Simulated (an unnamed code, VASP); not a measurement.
# Y (hcp) in two plane-wave programs, part 2 of 2

Aim: how closely do two programs agree when they are given the same cell, functional and k mesh? The cell is taken from a series of runs on this material, whose earlier steps may have relaxed, scaled, displaced or heated it; both programs get it as it stands.

VASP 6.6.1 and the unnamed code.

So far. Step 2 (unnamed code: single point, B3LYP): The run ends at a pressure of 3.87 GPa.

## 3. VASP: single point, B3LYP

Level of this step: B3LYP; plane waves and PAW (Y_sv) (VASP).

The same cell, functional (in two slightly different forms), mesh and smearing now go to VASP, with its own data sets.

Lines of VASP's logs that name or quote its potential files are left out.

The run reads the wave functions of an earlier VASP run, which isn't shown here.

The input, INCAR:

```
SYSTEM = Y
PREC = Accurate
ENCUT = 400
EDIFF = 1E-06
NELM = 100
ISMEAR = -1
SIGMA = 0.05
LREAL = .FALSE.
ALGO = Normal
LHFCALC = .TRUE.
AEXX = 0.2
GGA = B3
AGGAX = 0.72
AGGAC = 0.81
ALDAC = 0.19
LASPH = .TRUE.
NBANDS = 17
PRECFOCK = Fast
LORBIT = 11
LWAVE = .FALSE.
LCHARG = .FALSE.
KPAR = 8
ISIF = 2
```

The input, POSCAR:

```
Y
1.0
    3.5964457754      0.0000000000      0.0000000000
   -1.7982228877      3.1146134048      0.0000000000
    0.0000000000      0.0000000000      5.6009619569
Y
2
Direct
    0.3333333333      0.6666666667      0.2500000000
    0.6666666667      0.3333333333      0.7500000000
```

The input, KPOINTS:

```
Automatic mesh
0
Gamma
7 7 4
0 0 0
```

PAW data sets: Y_sv (PBE family, release 64).

The run is started by

```
$ mpirun -np 8 vasp_std
```

Numbers of over 12 decimals in the logs are rounded to 6 here.

The program printed:

```text
[banner, memory and clock lines left out]
running    8 mpi-ranks, on    1 nodes
 distrk:  each k-point on    1 cores,    8 groups
 distr:  one band on    1 cores,    1 groups

 POSCAR found type information on POSCAR Y
 POSCAR found :  1 types and       2 ions
|                                                                             |
|           W    W    AA    RRRRR   N    N  II  N    N   GGGG   !!!           |
|           W    W   A  A   R    R  NN   N  II  NN   N  G    G  !!!           |
|           W    W  A    A  R    R  N N  N  II  N N  N  G       !!!           |
|           W WW W  AAAAAA  RRRRR   N  N N  II  N  N N  G  GGG   !            |
|           WW  WW  A    A  R   R   N   NN  II  N   NN  G    G                |
|           W    W  A    A  R    R  N    N  II  N    N   GGGG   !!!           |
|                                                                             |
|     For optimal performance we recommend to set                             |
|       NCORE = 2 up to number-of-cores-per-socket                            |
|     NCORE specifies how many cores store one orbital (NPAR=cpu/NCORE).      |
|     This setting can greatly improve the performance of VASP for DFT.       |
|     The default, NCORE=1 might be grossly inefficient on modern             |
|     multi-core architectures or massively parallel machines. Do your        |
|     Unfortunately you need to use the default for GW and RPA                |
|     calculations (for HF NCORE is supported but not extensively tested      |
|     yet).                                                                   |
|                                                                             |

|                                                                             |
|               ----> ADVICE to this user running VASP <----                  |
|                                                                             |
|     You enforced a specific xc type in the INCAR file but a different       |
|     [... a line on the potential file left out ...]
|     I HOPE YOU KNOW WHAT YOU ARE DOING!                                     |
|                                                                             |

 LDA part: xc-table for (Slater(with rela. corr.)+VWN3), standard interpolation
 found WAVECAR, reading the header
 POSCAR, INCAR and KPOINTS ok, starting setup
 FFT: planning ... GRIDC
 FFT: planning ... GRID_SOFT
 FFT: planning ... GRID
 reading WAVECAR
 the WAVECAR file was read successfully
 initial charge from wavefunction
 entering main loop
       N       E                     dE             d eps       ncg     rms          rms(c)
DAV:   1    -0.136604855786E+02   -0.13660E+02   -0.31197E-01   816   0.433E+00    0.169E+00
DAV:   2    -0.136742599745E+02   -0.13774E-01   -0.15048E-02  1009   0.583E-01    0.170E+00
DAV:   3    -0.136746179847E+02   -0.35801E-03   -0.20125E-03   933   0.231E-01    0.124E+00
DAV:   4    -0.136746339286E+02   -0.15944E-04   -0.60056E-04  1154   0.129E-01    0.835E-01
DAV:   5    -0.136746512823E+02   -0.17354E-04   -0.15871E-04  1317   0.602E-02    0.511E-01
DAV:   6    -0.136746645767E+02   -0.13294E-04   -0.34660E-05  1288   0.263E-02    0.310E-01
DAV:   7    -0.136746718952E+02   -0.73185E-05   -0.78037E-06   893   0.127E-02    0.183E-01
DAV:   8    -0.136746756570E+02   -0.37618E-05   -0.24542E-06   758   0.876E-03    0.108E-01
DAV:   9    -0.136746775518E+02   -0.18948E-05   -0.89838E-07   601   0.607E-03    0.631E-02
DAV:  10    -0.136746784823E+02   -0.93045E-06   -0.44884E-07   493   0.423E-03
   1 F= -.13674678E+02 E0= -.13671442E+02  d E =-.647347E-02
```

OUTCAR, selected parts (step 3):

```text
ion  position               nearest neighbor table
   1  0.333  0.667  0.250-   2 3.49   2 3.49   2 3.49   2 3.49   2 3.49   2 3.49
   2  0.667  0.333  0.750-   1 3.49   1 3.49   1 3.49   1 3.49   1 3.49   1 3.49

  LATTYP: Found a hexagonal cell.
 ALAT       =     3.5964457754
 C/A-ratio  =     1.5573603237

 Subroutine GETGRP returns: Found 24 space group operations
 (whereof 12 operations were pure point group operations)

The static configuration has the point symmetry D_3d.
 The point group associated with its full space group is D_6h.

 Found     24 irreducible k-points:

   k-points           NKPTS =     24   k-points in BZ     NKDIM =    196   number of bands    NBANDS=     17

   dimension x,y,z NGX =    24 NGY =   24 NGZ =   40
   dimension x,y,z NGXF=    48 NGYF=   48 NGZF=   80

   ENCUT  =  400.0 eV  29.40 Ry    5.42 a.u.   5.86  5.86  9.13*2*pi/ulx,y,z

   NELECT =      22.0000    total number of electrons

 k-points in reciprocal lattice and weights: Automatic mesh
   0.00000000  0.00000000  0.00000000       0.005
   0.14285714  0.00000000  0.00000000       0.031
   0.28571429  0.00000000  0.00000000       0.031
   0.42857143  0.00000000  0.00000000       0.031
   0.14285714  0.14285714  0.00000000       0.031
   0.28571429  0.14285714  0.00000000       0.061
   0.42857143  0.14285714  0.00000000       0.031
   0.28571429  0.28571429  0.00000000       0.031
   0.00000000  0.00000000  0.25000000       0.010
[...]
0.42857143  0.14285714  0.50000000       0.031
   0.28571429  0.28571429  0.50000000       0.031

  exchange ACFDT corr.  =         0.00000000  see jH, gK, PRB 81, 115126

 average (electrostatic) potential at core
       1 -33.5294       2 -33.5294

 E-fermi :   3.6318

 k-point     1 :       0.0000    0.0000    0.0000
  band No.  band energies     occupation
    ...
      6     -20.7460      2.00000
      7     -20.7460      2.00000
      8     -20.6887      2.00000
      9      -2.2250      2.00000
     10       1.1024      2.00000
     11       4.9040      0.00000
     12       5.9840      0.00000
     13       5.9840      0.00000
     14       6.4114      0.00000
     15       6.6779      0.00000
    ...

 k-point     2 :       0.1429    0.0000    0.0000
  band No.  band energies     occupation
    ...
      6     -20.8380      2.00000
      7     -20.7561      2.00000
      8     -20.7103      2.00000
      9      -1.7266      2.00000
     10       1.5434      2.00000
     11       4.3168      0.00000
     12       5.1068      0.00000
     13       6.1936      0.00000
     14       6.4143      0.00000
     15       6.6275      0.00000
    ...

 k-point     3 :       0.2857    0.0000    0.0000
  band No.  band energies     occupation
    ...
      7     -20.7828      2.00000
      8     -20.7742      2.00000
      9      -0.4370      2.00000
     10       2.2476      2.00000
     11       2.9713      2.00000
     12       4.0411      0.00056
     13       5.7133      0.00000
     14       6.0012      0.00000
     15       6.0721      0.00000
     16       7.6352      0.00000
    ...

  Total        1.5890162      1.5890162      1.1384205      0.0000000      0.0000000     -0.0000000
  in kB       40.5787466     40.5787466     29.0718721      0.0000000      0.0000000     -0.0000000
  external PRESSURE =      36.7431218 kB  Pullay stress =       0.0000000 kB

  energy-cutoff  :      400.00
  volume of cell :       62.74
      direct lattice vectors                 reciprocal lattice vectors
     3.596445775  0.000000000  0.000000000     0.278052295  0.160533567  0.000000000
    -1.798222888  3.114613405  0.000000000     0.000000000  0.321067134  0.000000000
     0.000000000  0.000000000  5.600961957     0.000000000  0.000000000  0.178540759

 POSITION                                       TOTAL-FORCE (eV/Angst)
 -----------------------------------------------------------------------------------
     -0.00000      2.07641      1.40024         0.000000      0.000000     -0.000000
      1.79822      1.03820      4.20072        -0.000000     -0.000000      0.000000
 -----------------------------------------------------------------------------------
    total drift:                               -0.000000     -0.000000     -0.000000

  FREE ENERGIE OF THE ION-ELECTRON SYSTEM (eV)
  ---------------------------------------------------
  free  energy   TOTEN  =       -13.6746784823 eV

  energy  without entropy=      -13.6682050081  energy(sigma->0) =      -13.67144175

 total charge
# of ion       s       p       d       f       tot
--------------------------------------------------
    1        2.287   6.270   0.929   0.008   9.495
    2        2.287   6.270   0.929   0.008   9.495
--------------------------------------------------
tot          4.574  12.541   1.858   0.016  18.989

[... 3 further parts left out ...]
```

The run ends at a pressure of 3.67 GPa.

## 4. Side by side

Known differences besides the potentials themselves: exact exchange at q = 0 is treated differently, which shows on coarse meshes; VASP keeps PBE cores, the unnamed code makes them for the functional; the cutoff is 420 eV in the unnamed code and 400 eV in VASP; VASP's log shows a relativistic correction to its local exchange, the unnamed code's none; VASP takes a coarser grid for exact exchange (PRECFOCK = Fast). Total energies have different zeros and are not compared.

Compared:

| quantity | unnamed code | VASP | difference |
| --- | --- | --- | --- |
| pressure (GPa) | 3.87 | 3.67 | +0.20 |

## 5. Outcome

```json
{
 "difference in pressure (single point, B3LYP)": "0.20 GPa"
}
```

The difference in pressure is 0.20 GPa (single point, B3LYP), within the 1 GPa picked in this series as the mark of a large difference. How closely two codes agree says nothing of how well the functional describes the real material.

[Lines on the potential files, build, host, timing and source positions are cut from VASP's logs without a mark.]

[Logs are printed without paths, hosts, clocks, repeated set-up lines and the standing remarks that a program may print on its own settings, such as how far it seeks lower states.]

[Hosts, paths, dates, database ids (printed as entryN), source tags and the programs' standing remarks are cut or masked in the printed files.]

[VASP runs that did not converge can be left out without a line of their own.]
